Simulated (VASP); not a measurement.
# MnAs: structure and properties in VASP, part 6 of 12

Aim: relax MnAs with PBE + D3(BJ) + U, compute its properties on that cell and hold them against experiment. The start is a cell from a database of measured crystal structures.

VASP 6.6.1, plane waves and PAW; the level of theory is named at each step.

Still holding for the runs below: The k-mesh is coarse for a metal. A U on the itinerant d states of such a compound is hard to justify; it moves the bands at the Fermi level and favours large moments.

So far. Step 6 (Magnetic order: antiferromagnetic, q = (1/2, 1/2, 0)): The energy lies +81.9 meV an atom from the first pattern. The run ends antiferromagnetic with a largest moment of 3.87 μB, and the mesh shows no gap. Step 7 (The orders side by side): The session goes on in the lowest magnetic state found: ferromagnetic. The next one lies 46.0 meV an atom higher.

The database entry behind the starting cell differs from later determinations by our own check (0.1 to 0.3 % short, probably kX units), so it need not match the best structure at ambient conditions.

## (8) Full relaxation (PBE + D3(BJ) + U)

This step: PBE with D3(BJ), DFT+U (Mn d 3 eV), spin-polarised from a ferromagnetic start; plane waves and PAW (Mn_pv, As) (VASP 6.6.1).

System of this step: MnAs. The structure is hexagonal, space group P6_3/mmc (No. 194). Conventional cell: a = 3.710 Å, b = 3.710 Å, c = 5.691 Å, α = 90.00°, β = 90.00°, γ = 120.00°. Nearest to Mn lie 6 As at 2.57 Å and 2 Mn at 2.85 Å. Nearest to As lie 6 Mn at 2.57 Å. Farther neighbours are not listed.

The start need not lie at this functional's minimum. ISIF = 3 frees volume, shape and positions, and EDIFFG sets the threshold on forces and stress at which the search stops.

File INCAR:

```
SYSTEM = MnAs
PREC = Accurate
ENCUT = 400
EDIFF = 1E-06
NELM = 100
ISMEAR = 0
SIGMA = 0.05
LREAL = .FALSE.
ALGO = Normal
GGA = PE
IVDW = 12
NBANDS = 31
ISPIN = 2
MAGMOM = 3.98 3.98 -0.18 -0.18
LDAU = .TRUE.
LDAUTYPE = 2
LDAUL = 2 -1
LDAUU = 3 0
LDAUJ = 0 0
LDAUPRINT = 1
LASPH = .TRUE.
LMAXMIX = 4
LORBIT = 11
LWAVE = .FALSE.
LCHARG = .FALSE.
KPAR = 8
IBRION = 2
NSW = 60
ISIF = 3
EDIFFG = -0.01
```

File POSCAR:

```
MnAs
1.0
    3.7100000000      0.0000000000      0.0000000000
   -1.8550000000      3.2129542480      0.0000000000
    0.0000000000      0.0000000000      5.6910000000
Mn As
2 2
Direct
    0.0000000000      0.0000000000      0.0000000000
    0.0000000000      0.0000000000      0.5000000000
    0.3333333333      0.6666666667      0.2500000000
    0.6666666667      0.3333333333      0.7500000000
```

File KPOINTS:

```
Automatic mesh
0
Gamma
6 6 4
0 0 0
```

The projector-augmented-wave data sets are Mn_pv and As (PBE family, release 64).

Command:

```sh
> mpirun -np 8 vasp_std
```

Output:

```text
[... set-up lines as in an earlier step ...]
 entering main loop
       N       E                     dE             d eps       ncg     rms          rms(c)
DAV:   1     0.303208634211E+03    0.30321E+03   -0.16916E+04  2868   0.103E+03
DAV:   2    -0.895475368745E+01   -0.31216E+03   -0.29604E+03  2695   0.322E+02
DAV:   3    -0.253562919902E+02   -0.16402E+02   -0.16116E+02  3088   0.827E+01
DAV:   4    -0.255943600982E+02   -0.23807E+00   -0.23783E+00  2765   0.997E+00
DAV:   5    -0.255975005082E+02   -0.31404E-02   -0.31403E-02  3088   0.122E+00    0.161E+01
DAV:   6    -0.253780371988E+02    0.21946E+00   -0.17938E+01  2835   0.468E+01    0.183E+01
DAV:   7    -0.245931661771E+02    0.78487E+00   -0.41881E+00  2828   0.233E+01    0.732E+00
DAV:   8    -0.246561177284E+02   -0.62952E-01   -0.26225E-01  2884   0.365E+00    0.415E+00
DAV:   9    -0.246317980521E+02    0.24320E-01   -0.54931E-02  2908   0.201E+00    0.136E+00
DAV:  10    -0.246503776554E+02   -0.18580E-01   -0.20229E-02  2993   0.137E+00    0.382E-01
DAV:  11    -0.246515070145E+02   -0.11294E-02   -0.23212E-03  2932   0.321E-01    0.160E-01
DAV:  12    -0.246516711100E+02   -0.16410E-03   -0.45517E-04  2814   0.183E-01    0.599E-02
DAV:  13    -0.246516892793E+02   -0.18169E-04   -0.54690E-05  2893   0.439E-02    0.343E-02
DAV:  14    -0.246516928184E+02   -0.35391E-05   -0.85960E-06  2863   0.224E-02    0.212E-02
DAV:  15    -0.246516937700E+02   -0.95159E-06   -0.35151E-06  2523   0.171E-02
   1 F= -.26136003E+02 E0= -.26134572E+02  d E =-.261360E+02  mag=     7.5729
 curvature:   0.00 expect dE= 0.000E+00 dE for cont linesearch  0.000E+00
 trial: gam= 0.00000 g(F)=  0.660E-48 g(S)=  0.165E+00 ort = 0.000E+00 (trialstep = 0.100E+01)
 search vector abs. value=  0.165E+00
 bond charge predicted
       N       E                     dE             d eps       ncg     rms          rms(c)
DAV:   1    -0.285427930859E+02   -0.38911E+01   -0.44354E+01  2800   0.745E+01    0.200E+01
DAV:   2    -0.269033517904E+02    0.16394E+01   -0.27129E+01  2919   0.569E+01    0.226E+01
DAV:   3    -0.249834029701E+02    0.19199E+01   -0.30900E+00  2821   0.192E+01    0.465E+00
DAV:   4    -0.248887068504E+02    0.94696E-01   -0.56469E-01  2847   0.523E+00    0.187E+00
DAV:   5    -0.248430259780E+02    0.45681E-01   -0.26635E-01  2856   0.224E+00    0.121E+00
DAV:   6    -0.248518533988E+02   -0.88274E-02   -0.27107E-02  2674   0.113E+00    0.584E-01
DAV:   7    -0.248522673107E+02   -0.41391E-03   -0.23700E-03  2953   0.324E-01    0.294E-01
DAV:   8    -0.248523315792E+02   -0.64268E-04   -0.11389E-03  2955   0.170E-01    0.843E-02
DAV:   9    -0.248524124017E+02   -0.80823E-04   -0.17458E-04  2839   0.910E-02    0.484E-02
DAV:  10    -0.248524274742E+02   -0.15073E-04   -0.41459E-05  2772   0.510E-02    0.212E-02
DAV:  11    -0.248524309277E+02   -0.34535E-05   -0.68506E-06  2851   0.145E-02    0.726E-03
DAV:  12    -0.248524323451E+02   -0.14174E-05   -0.73153E-07  1382   0.530E-03    0.263E-03
DAV:  13    -0.248524324218E+02   -0.76704E-07   -0.95565E-08  1302   0.260E-03
   2 F= -.26225707E+02 E0= -.26224971E+02  d E =-.897036E-01  mag=     7.9534
[...]
3 F= -.26225707E+02 E0= -.26224972E+02  d E =-.897035E-01  mag=     7.9535
[...]
4 F= -.26232190E+02 E0= -.26231535E+02  d E =-.648391E-02  mag=     7.9791
[...]
5 F= -.26234751E+02 E0= -.26234184E+02  d E =-.904491E-02  mag=     7.9983
[...]
6 F= -.26234887E+02 E0= -.26234313E+02  d E =-.918087E-02  mag=     7.9970
[...]
7 F= -.26235050E+02 E0= -.26234393E+02  d E =-.162342E-03  mag=     7.9893
 trial-energy change:   -0.000162  1 .order   -0.000200   -0.000772    0.000372
 step:   0.7789(harm=  0.8359)  dis= 0.00000  next Energy=   -26.235121 (dE=-0.233E-03)
 bond charge predicted
       N       E                     dE             d eps       ncg     rms          rms(c)
DAV:   1    -0.248649508271E+02   -0.59041E-02   -0.35328E-02  2828   0.203E+00    0.511E-01
DAV:   2    -0.248626205332E+02    0.23303E-02   -0.11323E-02  2891   0.131E+00    0.523E-01
DAV:   3    -0.248622863097E+02    0.33422E-03   -0.62848E-04  2829   0.308E-01    0.798E-02
DAV:   4    -0.248622019224E+02    0.84387E-04   -0.16105E-04  2937   0.102E-01    0.472E-02
DAV:   5    -0.248621815979E+02    0.20325E-04   -0.98830E-05  2815   0.630E-02    0.199E-02
DAV:   6    -0.248621818012E+02   -0.20329E-06   -0.37565E-06  2651   0.119E-02
   8 F= -.26235126E+02 E0= -.26234505E+02  d E =-.239072E-03  mag=     7.9925
 curvature:  -0.41 expect dE=-0.113E-04 dE for cont linesearch -0.111E-04
 trial: gam=-0.16561 g(F)=  0.513E-46 g(S)=  0.275E-04 ort = 0.130E-03 (trialstep = 0.115E+01)
 search vector abs. value=  0.159E-05
 reached required accuracy - stopping structural energy minimisation
```

Run time: 51 s. Hardware: 8 MPI ranks of AMD EPYC 7R43, shared host; peak memory 1.7 GiB; 6.7 min of CPU time.

From OUTCAR (step 8):

```text
   k-points           NKPTS =     21   k-points in BZ     NKDIM =     21   number of bands    NBANDS=     31

   NELECT =      36.0000    total number of electrons

 Edisp (eV)   -1.37600

atom =   1  type =  1  l = 2

 onsite density matrix

spin component  1

  0.9043  0.0000  0.0000  0.0213  0.0000
  0.0000  0.8860 -0.0000 -0.0000  0.0213
  0.0000 -0.0000  0.9204 -0.0000 -0.0000
  0.0213 -0.0000 -0.0000  0.8860 -0.0000
  0.0000  0.0213 -0.0000 -0.0000  0.9043

spin component  2

  0.0762 -0.0000 -0.0000 -0.0639  0.0000
 -0.0000  0.1190  0.0000  0.0000 -0.0639
 -0.0000  0.0000  0.0528  0.0000 -0.0000
 -0.0639  0.0000  0.0000  0.1190  0.0000
  0.0000 -0.0639 -0.0000  0.0000  0.0762

 occupancies and eigenvectors

  o =  0.0302  v =  0.0000  0.0000  0.0000  0.0000  0.0000  0.0000 -0.5843 -0.0000  0.0000 -0.8116      0.0000  0.0000  0.0000  0.0000  0.0000  0.0000  0.0000  0.0000  0.0000  0.0000
  o =  0.0302  v =  0.0000  0.0000  0.0000  0.0000  0.0000  0.8116  0.0000  0.0000  0.5843  0.0000      0.0000  0.0000  0.0000  0.0000  0.0000  0.0000  0.0000  0.0000  0.0000  0.0000
  o =  0.0528  v =  0.0000  0.0000  0.0000  0.0000  0.0000 -0.0000  0.0000 -1.0000 -0.0000  0.0000      0.0000  0.0000  0.0000  0.0000  0.0000  0.0000  0.0000  0.0000  0.0000  0.0000
  o =  0.1650  v =  0.0000  0.0000  0.0000  0.0000  0.0000 -0.0000 -0.8116 -0.0000  0.0000  0.5843      0.0000  0.0000  0.0000  0.0000  0.0000  0.0000  0.0000  0.0000  0.0000  0.0000
  o =  0.1650  v =  0.0000  0.0000  0.0000  0.0000  0.0000 -0.5843  0.0000  0.0000  0.8116 -0.0000      0.0000  0.0000  0.0000  0.0000  0.0000  0.0000  0.0000  0.0000  0.0000  0.0000
  o =  0.8719  v =  0.0000 -0.8348  0.0000  0.0000  0.5505  0.0000  0.0000  0.0000  0.0000  0.0000      0.0000  0.0000  0.0000  0.0000  0.0000  0.0000  0.0000  0.0000  0.0000  0.0000
  o =  0.8719  v = -0.5505  0.0000  0.0000  0.8348  0.0000  0.0000  0.0000  0.0000  0.0000  0.0000      0.0000  0.0000  0.0000  0.0000  0.0000  0.0000  0.0000  0.0000  0.0000  0.0000
  o =  0.9184  v =  0.0000 -0.5505 -0.0000  0.0000 -0.8348  0.0000  0.0000  0.0000  0.0000  0.0000      0.0000  0.0000  0.0000  0.0000  0.0000  0.0000  0.0000  0.0000  0.0000  0.0000
  o =  0.9184  v = -0.8348 -0.0000 -0.0000 -0.5505 -0.0000  0.0000  0.0000  0.0000  0.0000  0.0000      0.0000  0.0000  0.0000  0.0000  0.0000  0.0000  0.0000  0.0000  0.0000  0.0000
  o =  0.9204  v =  0.0000 -0.0000  1.0000 -0.0000 -0.0000  0.0000  0.0000  0.0000  0.0000  0.0000      0.0000  0.0000  0.0000  0.0000  0.0000  0.0000  0.0000  0.0000  0.0000  0.0000

atom =   2  type =  1  l = 2

 onsite density matrix

spin component  1

  0.9043 -0.0000  0.0000 -0.0213  0.0000
 -0.0000  0.8860  0.0000 -0.0000 -0.0213
  0.0000  0.0000  0.9204  0.0000 -0.0000
 -0.0213 -0.0000  0.0000  0.8860  0.0000
  0.0000 -0.0213 -0.0000  0.0000  0.9043

spin component  2

  0.0762  0.0000 -0.0000  0.0639  0.0000
  0.0000  0.1190 -0.0000  0.0000  0.0639
 -0.0000 -0.0000  0.0528  0.0000 -0.0000
  0.0639  0.0000  0.0000  0.1190 -0.0000
  0.0000  0.0639 -0.0000 -0.0000  0.0762

 occupancies and eigenvectors

  o =  0.0302  v =  0.0000  0.0000  0.0000  0.0000  0.0000 -0.0000  0.5843 -0.0000  0.0000 -0.8116      0.0000  0.0000  0.0000  0.0000  0.0000  0.0000  0.0000  0.0000  0.0000  0.0000
  o =  0.0302  v =  0.0000  0.0000  0.0000  0.0000  0.0000  0.8116  0.0000 -0.0000 -0.5843 -0.0000      0.0000  0.0000  0.0000  0.0000  0.0000  0.0000  0.0000  0.0000  0.0000  0.0000
  o =  0.0528  v =  0.0000  0.0000  0.0000  0.0000  0.0000  0.0000 -0.0000 -1.0000 -0.0000  0.0000      0.0000  0.0000  0.0000  0.0000  0.0000  0.0000  0.0000  0.0000  0.0000  0.0000
  o =  0.1650  v =  0.0000  0.0000  0.0000  0.0000  0.0000  0.0000 -0.8116  0.0000  0.0000 -0.5843      0.0000  0.0000  0.0000  0.0000  0.0000  0.0000  0.0000  0.0000  0.0000  0.0000
  o =  0.1650  v =  0.0000  0.0000  0.0000  0.0000  0.0000 -0.5843 -0.0000  0.0000 -0.8116 -0.0000      0.0000  0.0000  0.0000  0.0000  0.0000  0.0000  0.0000  0.0000  0.0000  0.0000
  o =  0.8719  v = -0.0000 -0.8348 -0.0000 -0.0000 -0.5505  0.0000  0.0000  0.0000  0.0000  0.0000      0.0000  0.0000  0.0000  0.0000  0.0000  0.0000  0.0000  0.0000  0.0000  0.0000
  o =  0.8719  v = -0.5505  0.0000  0.0000 -0.8348  0.0000  0.0000  0.0000  0.0000  0.0000  0.0000      0.0000  0.0000  0.0000  0.0000  0.0000  0.0000  0.0000  0.0000  0.0000  0.0000
  o =  0.9184  v = -0.0000  0.5505 -0.0000  0.0000 -0.8348  0.0000  0.0000  0.0000  0.0000  0.0000      0.0000  0.0000  0.0000  0.0000  0.0000  0.0000  0.0000  0.0000  0.0000  0.0000
  o =  0.9184  v =  0.8348  0.0000 -0.0000 -0.5505 -0.0000  0.0000  0.0000  0.0000  0.0000  0.0000      0.0000  0.0000  0.0000  0.0000  0.0000  0.0000  0.0000  0.0000  0.0000  0.0000
  o =  0.9204  v =  0.0000  0.0000  1.0000 -0.0000 -0.0000  0.0000  0.0000  0.0000  0.0000  0.0000      0.0000  0.0000  0.0000  0.0000  0.0000  0.0000  0.0000  0.0000  0.0000  0.0000

 E-fermi :   6.2663

 spin component 1
 k-point     1 :       0.0000    0.0000    0.0000
  band No.  band energies     occupation
    ...
     15       1.8346      1.00000
     16       1.8346      1.00000
     17       2.4088      1.00000
     18       2.4088      1.00000
     19       3.4941      1.00000
     20       6.8472      0.00000
     21       6.8472      0.00000
     22       7.3855      0.00000
     23       8.2979      0.00000
     24       8.2979      0.00000
    ...

 k-point     2 :       0.1667    0.0000    0.0000
  band No.  band energies     occupation
    ...
     17       2.3161      1.00000
     18       2.4007      1.00000
     19       3.4722      1.00000
     20       4.8955      1.00000
     21       6.1156      0.99999
     22       6.6841      0.00000
     23       7.5829      0.00000
     24       8.3813      0.00000
     25      11.0054      0.00000
     26      11.7949      0.00000
    ...

 Edisp (eV)   -1.37294

  Total      -0.02785    -0.02785    -0.02705     0.00000    -0.00000     0.00000
  in kB      -0.60983    -0.60983    -0.59227     0.00000    -0.00000     0.00000
  external pressure =       -0.60 kB  Pullay stress =        0.00 kB

 POSITION                                       TOTAL-FORCE (eV/Angst)
 -----------------------------------------------------------------------------------
     -0.00000      0.00000      0.00000        -0.000000      0.000000      0.000000
      0.00000     -0.00000      2.98590        -0.000000      0.000000      0.000000
     -0.00000      2.17180      1.49295         0.000000     -0.000000     -0.000000
      1.88083      1.08590      4.47885        -0.000000      0.000000      0.000000
 -----------------------------------------------------------------------------------
    total drift:                               -0.000000      0.000000     -0.000000

  FREE ENERGIE OF THE ION-ELECTRON SYSTEM (eV)
  ---------------------------------------------------
  free  energy   TOTEN  =       -26.2351264775 eV

  energy  without entropy=      -26.2338831355  energy(sigma->0) =      -26.23450481

 reached required accuracy - stopping structural energy minimisation

 magnetization (x)
# of ion       s       p       d       tot
------------------------------------------
    1        0.049   0.033   4.049   4.131
    2        0.049   0.033   4.049   4.131
    3        0.020  -0.226   0.009  -0.197
    4        0.020  -0.226   0.009  -0.197
--------------------------------------------------
tot          0.137  -0.386   8.117   7.868

[... 6 parts as in an earlier step ...]

[... 15 further parts left out ...]
```

The magnetic order is the lowest of the few collinear ones that converged above; longer or canted patterns were not tried. The run keeps the 24 symmetry operations of its start, so it cannot find a distortion of lower symmetry.

The steps of the relaxation:

```csv
step,energy less that of the first step (eV),largest force (eV/Å),pressure (GPa),volume (Å³)
1,0.0000,0.0000,5.01,67.84
2,-0.0897,0.0000,-0.13,73.18
3,-0.0897,0.0000,-0.14,73.18
4,-0.0962,0.0000,-0.14,73.31
5,-0.0987,0.0000,-0.25,73.48
6,-0.0989,0.0000,-0.29,73.45
7,-0.0990,0.0000,0.14,73.02
8,-0.0991,0.0000,-0.06,73.18
```

```csv
"conventional cell, symmetrised",before,after,change
a (Å),3.710,3.762,+1.4 %
b (Å),3.710,3.762,+1.4 %
c (Å),5.691,5.972,+4.9 %
volume (Å³/atom),16.96,18.30,+7.9 %
```

The relaxed structure:

```cif
data_structure
_symmetry_space_group_name_H-M 'P 1'
_symmetry_Int_Tables_number 1
_cell_length_a 3.7617
_cell_length_b 3.7617
_cell_length_c 5.9718
_cell_angle_alpha 90.000
_cell_angle_beta 90.000
_cell_angle_gamma 120.000
_cell_volume 73.18
loop_
_atom_site_label
_atom_site_type_symbol
_atom_site_fract_x
_atom_site_fract_y
_atom_site_fract_z
_atom_site_occupancy
Mn1 Mn 0.00000 0.00000 0.00000 1
Mn2 Mn 0.00000 0.00000 0.50000 1
As3 As 0.33333 0.66667 0.25000 1
As4 As 0.66667 0.33333 0.75000 1
```

This step gave:

```
electrons                                         : 36
bands                                             : 31
irreducible k-points                              : 21
symmetry operations                               : 24
free energy (TOTEN)                               : -26.24 eV
energy at zero smearing                           : -26.23 eV
Fermi energy                                      : 6.266 eV
pressure                                          : -0.06040 GPa
moment of the cell, from the last line of the log : 7.992 μB
SCF cycles over all ionic steps                   : 64
```

Spin moment in the PAW sphere by atom:

```csv
atom,spin moment in the PAW sphere (μB)
Mn1,4.13
Mn2,4.13
As3,-0.20
As4,-0.20
```

It ends with forces that vanish by symmetry and a pressure of -0.06 GPa.

(Part 6 of 12 ends here.)

[Lines on the potential files, build, host, timing and source positions are cut from VASP's logs without a mark.]

[Logs are printed without paths, hosts, clocks, repeated set-up lines and the standing remarks that a program may print on its own settings, such as how far it seeks lower states.]

[Hosts, paths, dates, database ids (printed as entryN), source tags and the programs' standing remarks are cut or masked in the printed files.]

[A measured line is paired with the nearest computed mode of its activity, which favours agreement.]

[In band tables of VASP the shares of atoms and orbitals are scaled to a sum of 1 inside the atoms' spheres.]
